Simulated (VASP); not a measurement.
# LiFeSiO4 (Imma) in VASP: electric field gradients with PBEsol+U

Aim: the electric field gradients of LiFeSiO4 with PBEsol+U.

Program: VASP 6.6.1. These are calculated values, not measurements. Logs are shortened: lines on timing, memory, paths and dates and some standing lists are left out, and cuts for length are marked.

## (1) The cell of the first run

Symmetry: Imma, No. 74, orthorhombic system. The conventional cell has a = 5.607 Å, b = 5.919 Å, c = 7.941 Å, α = 90.00°, β = 90.00°, γ = 90.00°. Fe (site symmetry 2/m) has 6 O at 1.99 to 2.07 Å within 2.6 Å. Si (site symmetry mm2) has 4 O at 1.65 to 1.69 Å within 2.2 Å. O (site symmetry m) has 1 Si at 1.69 Å and 1 Li at 2.03 Å and 2 Fe at 2.07 Å within 2.3 Å. Within 2.2 Å of O (site symmetry m) lie 1 Si at 1.65 Å and 1 Fe at 1.99 Å and 2 Li at 2.12 Å. Within 2.9 Å of Li (site symmetry 2/m) lie 6 O at 2.03 to 2.12 Å and 2 Li at 2.80 Å and 4 Fe at 2.85 Å.

## (2) Electric field gradients, PBEsol+U, collinear spin, antiferromagnetic start

The input, INCAR:

```
SYSTEM = LiFeSiO4
PREC     = Accurate       ! precision mode
ENCUT    = 520            ! plane-wave cutoff, eV
EDIFF    = 1E-8           ! SCF threshold, eV
ISMEAR   = -1             ! smearing method
SIGMA    = 0.02           ! smearing width, eV
LREAL    = .FALSE.        ! projectors in reciprocal space
LASPH    = .TRUE.         ! aspherical terms in the spheres
NELM     = 150            ! most SCF steps
ALGO     = Normal         ! electronic algorithm
ISIF     = 2              ! what is computed and relaxed
LWAVE    = .FALSE.        ! write WAVECAR
LCHARG   = .FALSE.        ! write CHGCAR
ISPIN    = 2              ! spin polarisation
MAGMOM   = -3.9 3.9 0 0 0 0 0 0 0 0 0 0 0 0 ! initial moments
LORBIT   = 11             ! projections on sites
LMAXMIX  = 4              ! l up to which the mixer works
LDAU     = .TRUE.         ! DFT+U
LDAUTYPE = 2            
LDAUL    = 2 -1 -1 -1     ! shell
LDAUU    = 4 0 0 0        ! U, eV
LDAUJ    = 0 0 0 0      
LDAUPRINT= 1            
GGA      = PS             ! functional
LEFG     = .TRUE.       
NBANDS   = 56             ! bands
KPAR     = 4
```

The input, KPOINTS:

```
Automatic mesh
0
G
  5 5 5
  0 0 0
```

The input, POSCAR:

```
LiFeSiO4
1.0
   -2.8035182277      2.9595604308      3.9704220000
    2.8035182277     -2.9595604308      3.9704220000
    2.8035182277      2.9595604308     -3.9704220000
Fe Si O Li
2 2 8 2
Direct
    0.5000000000      0.0000000000      0.5000000000
    0.0000000000      0.0000000000      0.0000000000
    0.6164622504      0.3664622504      0.2500000000
    0.3835377496      0.6335377496      0.7500000000
    0.7438648455      0.2516454300      0.0077805846
    0.7438648455      0.7360842609      0.4922194154
    0.2561351545      0.2639157391      0.5077805846
    0.2561351545      0.7483545700      0.9922194154
    0.2693979875      0.2506156145      0.0187823730
    0.7318332414      0.2506156145      0.4812176270
    0.2681667586      0.7493843855      0.5187823730
    0.7306020125      0.7493843855      0.9812176270
    0.0000000000      0.0000000000      0.5000000000
    0.0000000000      0.5000000000      0.0000000000
```

Potentials or basis: VASP PAW PBE potentials, release 64 (Fe, Si, O, Li_sv).

Command:

```
cat potpaw_PBE.64/Fe/POTCAR potpaw_PBE.64/Si/POTCAR potpaw_PBE.64/O/POTCAR potpaw_PBE.64/Li_sv/POTCAR > POTCAR
mpirun -np 4 vasp_std > vasp.out
```

OUTCAR:

```text
SYSTEM = LiFeSiO4
   PREC = Accurate
   ENCUT = 520
   EDIFF = 1E-8
   ISMEAR = -1
   LREAL = .FALSE.
   LASPH = .TRUE.
   NELM = 150
   ISIF = 2
   ISPIN = 2
   LORBIT = 11
   GGA = PS

 ion  position               nearest neighbor table
   1  0.500  0.000  0.500-  10 1.99  11 1.99   6 2.07   7 2.07   5 2.07   8 2.07  14 2.85  13 2.85
                            13 2.85  14 2.85   2 2.96   2 2.96
   2  0.000  0.000  0.000-   9 1.99  12 1.99   8 2.07   5 2.07   7 2.07   6 2.07  14 2.85  13 2.85
                            13 2.85  14 2.85   1 2.96   1 2.96
   3  0.616  0.366  0.250-  10 1.65   9 1.65   5 1.69   6 1.69
   4  0.384  0.634  0.750-  11 1.65  12 1.65   8 1.69   7 1.69
   5  0.744  0.252  0.008-   3 1.69  14 2.03   2 2.07   1 2.07
   6  0.744  0.736  0.492-   3 1.69  13 2.03   2 2.07   1 2.07
   7  0.256  0.264  0.508-   4 1.69  13 2.03   2 2.07   1 2.07
   8  0.256  0.748  0.992-   4 1.69  14 2.03   2 2.07   1 2.07
   9  0.269  0.251  0.019-   3 1.65   2 1.99  14 2.12  13 2.12
  10  0.732  0.251  0.481-   3 1.65   1 1.99  14 2.12  13 2.12
  11  0.268  0.749  0.519-   4 1.65   1 1.99  14 2.12  13 2.12
  12  0.731  0.749  0.981-   4 1.65   2 1.99  14 2.12  13 2.12
  13  0.000  0.000  0.500-   6 2.03   7 2.03   9 2.12  12 2.12  11 2.12  10 2.12   2 2.85   2 2.85
                             1 2.85   1 2.85
  14  0.000  0.500  0.000-   5 2.03   8 2.03   9 2.12  12 2.12  11 2.12  10 2.12   2 2.85   1 2.85
                             2 2.85   1 2.85

  LATTYP: Found a body centered orthorhombic cell.
 ALAT       =     5.6070364554
 B/A-ratio  =     1.0556594216
 C/A-ratio  =     1.4162283522

  Lattice vectors:

 A1 = (  -2.8035182277,   2.9595604308,   3.9704220000)
 A2 = (   2.8035182277,  -2.9595604308,   3.9704220000)
 A3 = (   2.8035182277,   2.9595604308,  -3.9704220000)

Analysis of symmetry for initial positions (statically):
=====================================================================
 Subroutine PRICEL returns:
 Original cell was already a primitive cell.

 Routine SETGRP: Setting up the symmetry group for a
 body centered orthorhombic supercell.

 Subroutine GETGRP returns: Found  8 space group operations
 (whereof  4 operations were pure point group operations)
 out of a pool of  8 trial point group operations.

The static configuration has the point symmetry C_2h.
 The point group associated with its full space group is D_2h.

Analysis of symmetry for dynamics (positions and initial velocities):
=====================================================================
 Subroutine PRICEL returns:
 Original cell was already a primitive cell.

 Routine SETGRP: Setting up the symmetry group for a
 body centered orthorhombic supercell.

 Subroutine GETGRP returns: Found  8 space group operations
 (whereof  4 operations were pure point group operations)
 out of a pool of  8 trial point group operations.

The dynamic configuration has the point symmetry C_2h.
 The point group associated with its full space group is D_2h.

Analysis of structural, dynamic, and magnetic symmetry:
=====================================================================
 Subroutine PRICEL returns:
 Original cell was already a primitive cell.

 Routine SETGRP: Setting up the symmetry group for a
 body centered orthorhombic supercell.

 Subroutine GETGRP returns: Found  8 space group operations
 (whereof  4 operations were pure point group operations)
 out of a pool of  8 trial point group operations.

The overall configuration has the point symmetry C_2h.
 The point group associated with its full space group is D_2h.

 Subroutine INISYM returns: Found  8 space group operations
 (whereof  4 operations are pure point group operations),
 and found     1 'primitive' translations

----------------------------------------------------------------------------------------

                                     Primitive cell

  volume of cell :     131.7732

  direct lattice vectors                    reciprocal lattice vectors
    -2.803518228  2.959560431  3.970422000     0.000000000  0.168944008  0.125931198
     2.803518228 -2.959560431  3.970422000     0.178347333  0.000000000  0.125931198
     2.803518228  2.959560431 -3.970422000     0.178347333  0.168944008  0.000000000
[... 2845 lines left out ...]
  external PRESSURE =     -60.0026304 kB  Pullay stress =       0.0000000 kB

 VOLUME and BASIS-vectors are now :
 -----------------------------------------------------------------------------
  energy-cutoff  :      520.00
  volume of cell :      131.77
      direct lattice vectors                 reciprocal lattice vectors
    -2.803518228  2.959560431  3.970422000     0.000000000  0.168944008  0.125931198
     2.803518228 -2.959560431  3.970422000     0.178347333  0.000000000  0.125931198
     2.803518228  2.959560431 -3.970422000     0.178347333  0.168944008  0.000000000

 POSITION                                       TOTAL-FORCE (eV/Angst)
 -----------------------------------------------------------------------------------
      0.00000      2.95956      0.00000        -0.000000      0.000000      0.000000
      0.00000      0.00000      0.00000        -0.000000     -0.000000     -0.000000
      0.00000      1.47978      2.91002         0.000000     -0.000000      0.042611
      2.80352      1.47978      1.06040        -0.000000      0.000000     -0.042611
     -1.35813      1.47978      3.92170        -0.279930      0.000000      0.046836
      1.35813      1.47978      3.92170         0.279930      0.000000      0.046836
      1.44539      1.47978      0.04872        -0.279930      0.000000     -0.046836
      4.16165      1.47978      0.04872         0.279930      0.000000     -0.046836
      0.00000      0.11118      1.99010        -0.000000     -0.098270     -0.262472
      0.00000      2.84839      1.99010        -0.000000      0.098270     -0.262472
      2.80352      0.11118      1.98032        -0.000000     -0.098270      0.262472
      2.80352      2.84839      1.98032         0.000000      0.098270      0.262472
      1.40176      1.47978     -1.98521        -0.000000      0.000000      0.000000
      1.40176     -1.47978      1.98521        -0.000000      0.000000      0.000000
 -----------------------------------------------------------------------------------
    total drift:                               -0.000000      0.000000     -0.000000

  FREE ENERGIE OF THE ION-ELECTRON SYSTEM (eV)
  ---------------------------------------------------
  free  energy   TOTEN  =      -100.8680029923 eV

  energy  without entropy=     -100.8680029923  energy(sigma->0) =     -100.86800299

 Electric field gradients (V/A^2)
---------------------------------------------------------------------
 ion       V_xx      V_yy      V_zz      V_xy      V_xz      V_yz
---------------------------------------------------------------------
   1      19.742    34.195   -53.938     0.000    -0.000    33.627
   2      19.743    34.195   -53.938    -0.000    -0.001   -33.628
   3      12.608   -12.948     0.340     0.000     0.000     0.000
   4      12.608   -12.948     0.340     0.000     0.000     0.000
   5      44.429    -7.685   -36.743    -0.001   -53.414    -0.001
   6      44.429    -7.685   -36.744     0.000    53.410     0.000
   7      44.429    -7.685   -36.744     0.000    53.410     0.000
   8      44.429    -7.685   -36.743    -0.001   -53.414    -0.001
   9     -53.618    21.777    31.841    -0.000    -0.002    47.654
  10     -53.618    21.778    31.840    -0.000    -0.002   -47.656
  11     -53.618    21.778    31.840    -0.000    -0.002   -47.656
  12     -53.618    21.777    31.841    -0.000    -0.002    47.654
  13       0.711    -1.008     0.297    -0.007    -1.530    -0.006
  14       0.712    -1.009     0.297    -0.008     1.517    -0.007
---------------------------------------------------------------------

 Electric field gradients after diagonalization (V/A^2)
 (convention: |V_zz| > |V_xx| > |V_yy|)
----------------------------------------------------------------------
 ion       V_xx      V_yy      V_zz     asymmetry (V_yy - V_xx)/ V_zz
----------------------------------------------------------------------
   1      45.560    19.742   -65.302       0.395
   2      45.560    19.743   -65.303       0.395
   3      12.608     0.340   -12.948       0.947
   4      12.608     0.340   -12.948       0.947
   5     -63.241    -7.685    70.927       0.783
   6     -63.239    -7.685    70.924       0.783
   7     -63.239    -7.685    70.924       0.783
   8     -63.241    -7.685    70.927       0.783
   9     -53.618   -21.110    74.728       0.435
  10     -53.618   -21.111    74.730       0.435
  11     -53.618   -21.111    74.730       0.435
  12     -53.618   -21.110    74.728       0.435
  13      -1.042    -1.006     2.048       0.018
  14      -1.026    -1.009     2.036       0.008
----------------------------------------------------------------------

           NMR quadrupolar parameters

 Cq : quadrupolar parameter    Cq=e*Q*V_zz/h
 eta: asymmetry parameters     (V_yy - V_xx)/ V_zz
 Q  : nuclear electric quadrupole moment in mb (millibarn)
----------------------------------------------------------------------
 ion       Cq(MHz)       eta       Q (mb)
----------------------------------------------------------------------
   1      -0.158       0.395       1.000
   2      -0.158       0.395       1.000
   3      -0.031       0.947       1.000
   4      -0.031       0.947       1.000
   5       0.171       0.783       1.000
   6       0.171       0.783       1.000
   7       0.171       0.783       1.000
   8       0.171       0.783       1.000
   9       0.181       0.435       1.000
  10       0.181       0.435       1.000
  11       0.181       0.435       1.000
  12       0.181       0.435       1.000
  13       0.005       0.018       1.000
  14       0.005       0.008       1.000
----------------------------------------------------------------------

 total charge

# of ion       s       p       d       tot
------------------------------------------
    1        0.367   0.527   5.787   6.682
    2        0.367   0.527   5.787   6.682
    3        0.651   0.939   0.000   1.590
    4        0.651   0.939   0.000   1.590
    5        1.547   3.541   0.000   5.088
    6        1.547   3.541   0.000   5.088
    7        1.547   3.541   0.000   5.088
    8        1.547   3.541   0.000   5.088
    9        1.549   3.549   0.000   5.098
   10        1.549   3.549   0.000   5.098
   11        1.549   3.549   0.000   5.098
   12        1.549   3.549   0.000   5.098
   13        2.019   0.059   0.000   2.077
   14        2.019   0.059   0.000   2.077
--------------------------------------------------
tot         18.456  31.409  11.574  61.440

 magnetization (x)

# of ion       s       p       d       tot
------------------------------------------
    1       -0.019  -0.023  -4.230  -4.271
    2        0.019   0.023   4.230   4.271
    3        0.000   0.000   0.000   0.000
    4        0.000   0.000   0.000   0.000
    5        0.000   0.000   0.000   0.000
    6        0.000   0.000   0.000   0.000
    7        0.000   0.000   0.000   0.000
    8        0.000   0.000   0.000   0.000
    9        0.006   0.102   0.000   0.108
   10       -0.006  -0.102   0.000  -0.108
   11       -0.006  -0.102   0.000  -0.108
   12        0.006   0.102   0.000   0.108
   13        0.000   0.000   0.000   0.000
   14        0.000   0.000   0.000   0.000
--------------------------------------------------
tot          0.000   0.000   0.000   0.000
```

Run time: 4 min. Hardware: 4 MPI ranks of AMD EPYC 7R43 (Zen 3), shared host; peak memory 0.47 GiB.

What came out:

```yaml
Free_energy: -100.8680 eV
Largest_force: 0.284 eV/Å
Band_gap_on_the_k_mesh: 1.82 eV (least direct gap 1.83 eV)
Net_moment: 0.00 μB per cell
Site_moments: Fe -4.27, +4.27; Si +0.00; O +0.00, +0.11, -0.11 (each value once); Li +0.00 μB
Largest_electric_field_gradient_by_atom: Fe -65.3; Si -12.9; O +70.9, +74.7 (each value once); Li +2.0 V/Å²
Valence_electrons_inside_the_program's_atomic_spheres: Fe 6.68; Si 1.59; O 5.09, 5.10 (each value once); Li 2.08
```

Forces in eV/Å, atoms in the order of the input:
```
Fe   0.000  0.000  0.000
Fe   0.000  0.000  0.000
Si   0.000  0.000  0.043
Si   0.000  0.000 -0.043
O   -0.280  0.000  0.047
O    0.280  0.000  0.047
O   -0.280  0.000 -0.047
O    0.280  0.000 -0.047
O    0.000 -0.098 -0.262
O    0.000  0.098 -0.262
O    0.000 -0.098  0.262
O    0.000  0.098  0.262
Li   0.000  0.000  0.000
Li   0.000  0.000  0.000
```

Levels at points of the mesh, in eV from the valence-band top:
Spin up:
```csv
k point,band 37,band 38,band 39,band 40,band 41,band 42
"(0.00, 0.00, 0.00)",-0.25,-0.01,-0.01,1.82,2.01,2.03
```
Spin down:
```csv
k point,band 37,band 38,band 39,band 40,band 41,band 42
"(0.00, 0.00, 0.00)",-0.25,-0.01,-0.01,1.82,2.01,2.03
```

Electric field gradients, principal values (V/Å²):
```csv
atom,least,middle,greatest (by size)
1 Fe,19.742,45.560,-65.302
2 Fe,19.743,45.560,-65.303
3 Si,0.340,12.608,-12.948
4 Si,0.340,12.608,-12.948
5 O,-7.685,-63.241,70.927
6 O,-7.685,-63.239,70.924
7 O,-7.685,-63.239,70.924
8 O,-7.685,-63.241,70.927
9 O,-21.110,-53.618,74.728
10 O,-21.111,-53.618,74.730
11 O,-21.111,-53.618,74.730
12 O,-21.110,-53.618,74.728
13 Li,-1.006,-1.042,2.048
14 Li,-1.009,-1.026,2.036
```

Eigenvalues of the final occupation matrices:
```
    site  spin  trace               eigenvalues
site 1 d     1   0.79  0.05 0.09 0.11 0.25 0.30
site 1 d     2   5.02  0.97 0.98 0.98 1.04 1.06
site 2 d     1   5.02  0.97 0.98 0.98 1.04 1.06
site 2 d     2   0.79  0.05 0.09 0.11 0.25 0.30
```

Caveat: the cutoff is under 1.25 times the usual one of these potentials, so pressure, stress and relaxed cells hold a basis-set (Pulay) error; without QUAD_EFG the Cq values of the log hold for a quadrupole moment of 1 mb, not for the nuclei; the PAW data sets were made with another functional, which shifts forces and pressure a little.
